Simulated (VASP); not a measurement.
# Core-hole spectrum of Ta2O5, part 5 of 5

Wanted: the near-edge structure of Ta2O5. The cell has space group P2/m, a computed entry that need not be the common form of this compound. The start is a computed cell from the Materials Project.

VASP 6.6.1, plane waves and PAW; the level of theory is named at each step.

So far. Step 4 (K edge, Wyckoff site O n, full hole): The smoothed xx curve reaches a tenth of its top at about 517 eV. Step 5 (K edge, Wyckoff site O n, half hole): The smoothed xx curve reaches a tenth of its top at about 518 eV.

## Step 6: K edge, Wyckoff site O n, no hole

This step: supercell core-hole method, LDA, no hole; plane waves and PAW (O, Ta_pv, O) (VASP 6.6.1).

With CLZ = 0 the final states feel no hole, which shows what the hole does. NBANDS covers the range above the edge.

Contents of INCAR:

```
SYSTEM = Ta2O5
PREC = Accurate
ENCUT = 400
EDIFF = 1E-06
NELM = 100
ISMEAR = 0
SIGMA = 0.05
LREAL = Auto
ALGO = Normal
GGA = CA
NBANDS = 656
LASPH = .TRUE.
LWAVE = .FALSE.
LCHARG = .FALSE.
ICORELEVEL = 2
CLNT = 1
CLN = 1
CLL = 0
CLZ = 0
CH_LSPEC = .TRUE.
CH_NEDOS = 1500
CH_SIGMA = 0.5
```

Contents of POSCAR:

```
Ta2O5
1.0
    7.6828160278      0.0000000000      0.0000000000
    0.0000000000      7.7254315000      0.0000000000
   -3.6378842890      0.0000000000     13.0579188402
O Ta O
1 16 39
Direct
    0.3309113707      0.2500000000      0.3993194340
    0.3242191352      0.0000000000      0.3956512636
    0.3242191352      0.0000000000      0.8956512636
    0.3242191352      0.5000000000      0.3956512636
    0.3242191352      0.5000000000      0.8956512636
    0.8242191352      0.0000000000      0.3956512636
    0.8242191352      0.0000000000      0.8956512636
    0.8242191352      0.5000000000      0.3956512636
    0.8242191352      0.5000000000      0.8956512636
    0.1757808648      0.0000000000      0.1043487364
    0.1757808648      0.0000000000      0.6043487364
    0.1757808648      0.5000000000      0.1043487364
    0.1757808648      0.5000000000      0.6043487364
    0.6757808648      0.0000000000      0.1043487364
    0.6757808648      0.0000000000      0.6043487364
    0.6757808648      0.5000000000      0.1043487364
    0.6757808648      0.5000000000      0.6043487364
    0.3309113707      0.2500000000      0.8993194340
    0.3309113707      0.7500000000      0.3993194340
    0.3309113707      0.7500000000      0.8993194340
    0.8309113707      0.2500000000      0.3993194340
    0.8309113707      0.2500000000      0.8993194340
    0.8309113707      0.7500000000      0.3993194340
    0.8309113707      0.7500000000      0.8993194340
    0.1690886292      0.2500000000      0.1006805660
    0.1690886292      0.2500000000      0.6006805661
    0.1690886292      0.7500000000      0.1006805660
    0.1690886292      0.7500000000      0.6006805661
    0.6690886292      0.2500000000      0.1006805660
    0.6690886292      0.2500000000      0.6006805661
    0.6690886292      0.7500000000      0.1006805660
    0.6690886292      0.7500000000      0.6006805661
    0.0946197783      0.0000000000      0.4352215941
    0.0946197783      0.0000000000      0.9352215941
    0.0946197783      0.5000000000      0.4352215941
    0.0946197783      0.5000000000      0.9352215941
    0.5946197782      0.0000000000      0.4352215941
    0.5946197782      0.0000000000      0.9352215941
    0.5946197782      0.5000000000      0.4352215941
    0.5946197782      0.5000000000      0.9352215941
    0.4053802218      0.0000000000      0.0647784059
    0.4053802218      0.0000000000      0.5647784059
    0.4053802218      0.5000000000      0.0647784059
    0.4053802218      0.5000000000      0.5647784059
    0.9053802217      0.0000000000      0.0647784059
    0.9053802217      0.0000000000      0.5647784059
    0.9053802217      0.5000000000      0.0647784059
    0.9053802217      0.5000000000      0.5647784059
    0.2500000000      0.0000000000      0.2500000000
    0.2500000000      0.0000000000      0.7500000000
    0.2500000000      0.5000000000      0.2500000000
    0.2500000000      0.5000000000      0.7500000000
    0.7500000000      0.0000000000      0.2500000000
    0.7500000000      0.0000000000      0.7500000000
    0.7500000000      0.5000000000      0.2500000000
    0.7500000000      0.5000000000      0.7500000000
```

Contents of KPOINTS:

```
Automatic mesh
0
Gamma
2 2 2
0 0 0
```

The projector-augmented-wave data sets are O, Ta_pv and O (PBE family, release 64).

Command:

```bash
> mpirun -np 8 vasp_std
```

Output:

```text
[... set-up lines as in an earlier step ...]
 entering main loop
       N       E                     dE             d eps       ncg     rms          rms(c)
DAV:   1     0.324166670624E+04    0.32417E+04   -0.14711E+05 10496   0.520E+02
DAV:   2    -0.424620471670E+03   -0.36663E+04   -0.34315E+04 11528   0.204E+02
DAV:   3    -0.702155826900E+03   -0.27754E+03   -0.27169E+03 12144   0.568E+01
DAV:   4    -0.704697576128E+03   -0.25417E+01   -0.25399E+01 11632   0.534E+00
DAV:   5    -0.704711202606E+03   -0.13626E-01   -0.13626E-01 11904   0.373E-01    0.141E+02
DAV:   6    -0.599529969823E+03    0.10518E+03   -0.83983E+01 11560   0.203E+01    0.473E+01
DAV:   7    -0.596229832172E+03    0.33001E+01   -0.15583E+01 11528   0.536E+00    0.360E+01
DAV:   8    -0.595073745177E+03    0.11561E+01   -0.25054E+00 11528   0.310E+00    0.126E+01
DAV:   9    -0.594663788138E+03    0.40996E+00   -0.28372E-01 11520   0.111E+00    0.140E+00
DAV:  10    -0.594638632813E+03    0.25155E-01   -0.87325E-02 11768   0.438E-01    0.182E+00
DAV:  11    -0.594638424926E+03    0.20789E-03   -0.52569E-03 11480   0.916E-02    0.121E-01
DAV:  12    -0.594638355652E+03    0.69274E-04   -0.16988E-04 11904   0.260E-02    0.615E-02
DAV:  13    -0.594638461201E+03   -0.10555E-03   -0.47489E-05 11168   0.971E-03    0.896E-02
DAV:  14    -0.594638489857E+03   -0.28656E-04   -0.29588E-05 11728   0.766E-03    0.332E-02
DAV:  15    -0.594638495026E+03   -0.51685E-05   -0.38065E-06 10920   0.280E-03    0.886E-03
DAV:  16    -0.594638495120E+03   -0.94238E-07   -0.34245E-07  9960   0.965E-04
   1 F= -.59463850E+03 E0= -.59463850E+03  d E =-.296623E-12
 Starting Core_Hole_Spec
 Ending Core_Hole_Spec
```

It took 34 min on 8 MPI ranks of AMD EPYC 7R43, shared host; peak memory 2.6 GiB; 4.5 h of CPU time.

OUTCAR, selected parts (step 6):

```text
   NELECT =     416.0000    total number of electrons

 the core state eigenenergies are
   1-  1s   -503.4874
   2-  1s -67337.3955  2s -11563.2322  2p -10130.4033  3s  -2644.6950  3p  -2218.7363
       3d  -1722.4877  4s   -534.6598  4p   -394.9672  4d   -216.3483  4f    -18.9432
       5s    -66.9767
   3-  1s -67337.3955  2s -11563.2322  2p -10130.4033  3s  -2644.6950  3p  -2218.7363
       3d  -1722.4877  4s   -534.6598  4p   -394.9672  4d   -216.3483  4f    -18.9432
       5s    -66.9767
   4-  1s -67337.3955  2s -11563.2322  2p -10130.4033  3s  -2644.6950  3p  -2218.7363
       3d  -1722.4877  4s   -534.6598  4p   -394.9672  4d   -216.3483  4f    -18.9432
       5s    -66.9767
   5-  1s -67337.3955  2s -11563.2322  2p -10130.4033  3s  -2644.6950  3p  -2218.7363
       3d  -1722.4877  4s   -534.6598  4p   -394.9672  4d   -216.3483  4f    -18.9432
       5s    -66.9767
   6-  1s -67337.3955  2s -11563.2322  2p -10130.4033  3s  -2644.6950  3p  -2218.7363
       3d  -1722.4877  4s   -534.6598  4p   -394.9672  4d   -216.3483  4f    -18.9432
       5s    -66.9767
   7-  1s -67337.3955  2s -11563.2322  2p -10130.4033  3s  -2644.6950  3p  -2218.7363
       3d  -1722.4877  4s   -534.6598  4p   -394.9672  4d   -216.3483  4f    -18.9432
       5s    -66.9767
   8-  1s -67337.3955  2s -11563.2322  2p -10130.4033  3s  -2644.6950  3p  -2218.7363
       3d  -1722.4877  4s   -534.6598  4p   -394.9672  4d   -216.3483  4f    -18.9432
       5s    -66.9767
   9-  1s -67337.3955  2s -11563.2322  2p -10130.4033  3s  -2644.6950  3p  -2218.7363
       3d  -1722.4877  4s   -534.6598  4p   -394.9672  4d   -216.3483  4f    -18.9432
       5s    -66.9767
[...]
55-  1s   -504.4158
  56-  1s   -504.4158

 E-fermi :   0.9073

 k-point     1 :       0.0000    0.0000    0.0000
  band No.  band energies     occupation
    ...
    204       0.3400      2.00000
    205       0.5457      2.00000
    206       0.5532      2.00000
    207       0.6402      2.00000
    208       0.6663      2.00000
    209       2.7403      0.00000
    210       2.7818      0.00000
    211       3.0412      0.00000
    212       3.0600      0.00000
    213       3.1763      0.00000
    ...

  Total      -47.1292447    -44.8285730    -48.6153484      0.0000000      0.0000000     -0.7037875
  in kB      -97.4280292    -92.6719608   -100.5001801      0.0000000      0.0000000     -1.4549061
  external PRESSURE =     -96.8667234 kB  Pullay stress =       0.0000000 kB

 POSITION                                       TOTAL-FORCE (eV/Angst)
 -----------------------------------------------------------------------------------
      1.08965      1.93136      5.21428         0.033723      0.000000      0.056295
      1.05158      0.00000      5.16638        -0.056915     -0.000000      0.131911
     -0.76736      0.00000     11.69534        -0.056915      0.000002      0.131910
      1.05158      3.86272      5.16638        -0.056915      0.000000      0.131911
     -0.76736      3.86272     11.69534        -0.056915     -0.000002      0.131910
      4.89299      0.00000      5.16638        -0.056915     -0.000002      0.131911
      3.07405      0.00000     11.69534        -0.056915      0.000002      0.131911
      4.89299      3.86272      5.16638        -0.056915      0.000002      0.131911
      3.07405      3.86272     11.69534        -0.056915     -0.000002      0.131911
      0.97088      0.00000      1.36258         0.056914      0.000001     -0.131911
     -0.84806      0.00000      7.89154         0.056915     -0.000001     -0.131910
      0.97088      3.86272      1.36258         0.056914     -0.000001     -0.131911
     -0.84806      3.86272      7.89154         0.056915      0.000001     -0.131910
      4.81229      0.00000      1.36258         0.056915      0.000000     -0.131911
      2.99335      0.00000      7.89154         0.056914     -0.000001     -0.131911
      4.81229      3.86272      1.36258         0.056915     -0.000000     -0.131911
      2.99335      3.86272      7.89154         0.056914      0.000001     -0.131911
     -0.72929      1.93136     11.74324         0.033723      0.000000      0.056295
      1.08965      5.79407      5.21428         0.033723      0.000000      0.056295
     -0.72929      5.79407     11.74324         0.033723      0.000000      0.056295
      4.93106      1.93136      5.21428         0.033723      0.000000      0.056295
      3.11212      1.93136     11.74324         0.033723      0.000000      0.056295
      4.93106      5.79407      5.21428         0.033723      0.000000      0.056295
      3.11212      5.79407     11.74324         0.033723      0.000000      0.056295
[...]
-----------------------------------------------------------------------------------
    total drift:                               -0.000000      0.000000      0.000001

  FREE ENERGIE OF THE ION-ELECTRON SYSTEM (eV)
  ---------------------------------------------------
  free  energy   TOTEN  =      -594.6384951201 eV

  energy  without entropy=     -594.6384951201  energy(sigma->0) =     -594.63849512

[... 9 parts as in an earlier step ...]

[... 6 further parts left out ...]
```

Numbers from this step:

```yaml
free_energy_toten: -594.6385 eV
fermi_energy: 0.9073 eV
pressure: -9.687 GPa
```

Smoothed further by a Gaussian, to a width of roughly 1 to 1.2 eV in all; heights scale with one over the cell volume; the energy axis is the program's own, and the fall at its high end is where NBANDS ends. Table of imaginary dielectric function times 10^5 by photon energy; read off at these points:

| photon energy (eV) | xx | yy | zz |
| --- | --- | --- | --- |
| 516.0 | 0 | 9.2e-4 | 0 |
| 517.0 | 0.00290 | 0.0603 | 4.5e-4 |
| 518.0 | 0.280 | 0.199 | 0.192 |
| 519.0 | 4.64 | 0.265 | 5.37 |
| 520.0 | 8.79 | 0.191 | 7.30 |
| 521.0 | 10.4 | 0.0472 | 10.0 |
| 522.0 | 4.67 | 0.129 | 5.39 |
| 523.0 | 1.20 | 0.163 | 1.28 |
| 524.0 | 1.40 | 0.723 | 1.15 |
| 525.0 | 1.03 | 3.12 | 1.78 |
| 526.0 | 1.74 | 7.40 | 2.09 |
| 526.1 | 1.93 | 7.56 | 2.06 |
| 527.0 | 3.55 | 6.01 | 2.34 |
| 528.0 | 3.97 | 3.77 | 4.43 |
| 528.5 | 4.18 | 4.88 | 5.17 |
| 529.0 | 3.90 | 8.81 | 5.33 |
| 529.3 | 3.58 | 10.8 | 5.37 |
| 529.9 | 2.79 | 12.1 | 4.33 |
| 530.0 | 2.68 | 12.0 | 3.98 |
| 531.0 | 3.57 | 11.9 | 1.72 |
| 531.2 | 3.66 | 11.5 | 1.66 |
| 532.0 | 2.16 | 7.22 | 1.49 |
| 533.0 | 2.10 | 4.02 | 1.83 |
| 534.0 | 2.13 | 2.73 | 2.54 |
| 535.0 | 1.28 | 0.866 | 1.85 |
| 536.0 | 1.37 | 0.778 | 1.51 |
| 537.0 | 2.14 | 1.19 | 2.98 |
| 538.0 | 3.15 | 1.28 | 2.76 |
| 539.0 | 3.16 | 1.28 | 2.17 |
| 540.0 | 2.86 | 0.893 | 2.29 |
| 541.0 | 4.33 | 0.532 | 2.75 |
| 541.2 | 4.39 | 0.533 | 2.57 |
| 542.0 | 3.13 | 0.611 | 1.59 |
| 543.0 | 1.82 | 0.919 | 1.61 |
| 544.0 | 1.17 | 0.827 | 1.57 |
| 545.0 | 1.44 | 0.638 | 1.96 |
| 546.0 | 1.17 | 0.677 | 1.64 |
| 547.0 | 1.06 | 0.791 | 2.67 |
| 548.0 | 1.09 | 0.890 | 2.90 |
| 549.0 | 1.46 | 1.10 | 3.20 |
| 550.0 | 2.23 | 1.05 | 2.42 |
| 550.4 | 2.43 | 0.982 | 2.51 |
| 551.0 | 1.97 | 0.683 | 2.06 |
| 552.0 | 0.328 | 0.102 | 0.383 |
| 553.0 | 0.00467 | 0.00162 | 0.00611 |
| 554.0 | 0 | 0 | 0 |

The smoothed xx curve reaches a tenth of its top at about 518 eV.

## Step 7: Summary

This step: supercell core-hole method, LDA; plane waves and PAW (VASP 6.6.1).

This step runs nothing: it gathers the runs above.

Core-hole runs:

| site | hole | cost (core minutes) |
| --- | --- | --- |
| O n | full hole | 242.6 |
| O n | half hole | 235.7 |
| O n | no hole | 272.1 |

## Step 8: Results

```yaml
k_edge_of_o_n_full_hole: xx reaches a tenth of its top at 517.13 eV on the program's axis; share within the next 5 eV of the next 20 eV: 36 %
k_edge_of_o_n_half_hole: xx reaches a tenth of its top at 517.74 eV on the program's axis; share within the next 5 eV of the next 20 eV: 41 %
k_edge_of_o_n_no_hole: xx reaches a tenth of its top at 518.38 eV on the program's axis; share within the next 5 eV of the next 20 eV: 45 %
```

The O K edge, for light polarised along x, reaches a tenth of its top at 517.13 eV on the program's axis. That mark passes over any weaker pre-edge, and only dipole transitions enter. In the charged run (full hole) weight just under or at the onset may be a state bound to the hole or the highest filled band counted as a final state; this wasn't checked, so onset and share of that run are in doubt. In the charged run (half hole) weight just under or at the onset may be a state bound to the hole or the highest filled band counted as a final state; this wasn't checked, so onset and share of that run are in doubt. Share of the first 20 eV of absorption that lies within 5 eV of the onset: 45 % with no hole, 41 % with half hole and 36 % with full hole. One site of the element was run (Wyckoff letter n). With 56 atoms and a 2×2×2 mesh the peak shapes still carry the imprint of the mesh. The fall at the high end is where NBANDS ends. The other core electrons stay frozen, so neither the program's energy axis nor the change of TOTEN is an excitation energy; spectra are aligned at the onset when set beside measurement. The given cell is kept, although it stands at -9.7 GPa at LDA and ENCUT = 400 eV, which holds the mismatch of the given cell with this functional and any basis-set error; the relaxation of the atoms, at r2SCAN and ENCUT = 520 eV, gave +0.3 GPa. Not tabulated here, as repeats of values shown or as unfit to read for their mesh, reference level or band range: gaps (K edge, relaxation, supercell without a hole); pressures of a box with vacuum or a charge (K edge); core levels (K edge).

[Lines on the potential files, build, host, timing and source positions are cut from VASP's logs without a mark.]

[Logs are printed without paths, hosts, clocks, repeated set-up lines and the standing remarks that a program may print on its own settings, such as how far it seeks lower states.]

[Hosts, paths, dates, database ids (printed as entryN), source tags and the programs' standing remarks are cut or masked in the printed files.]
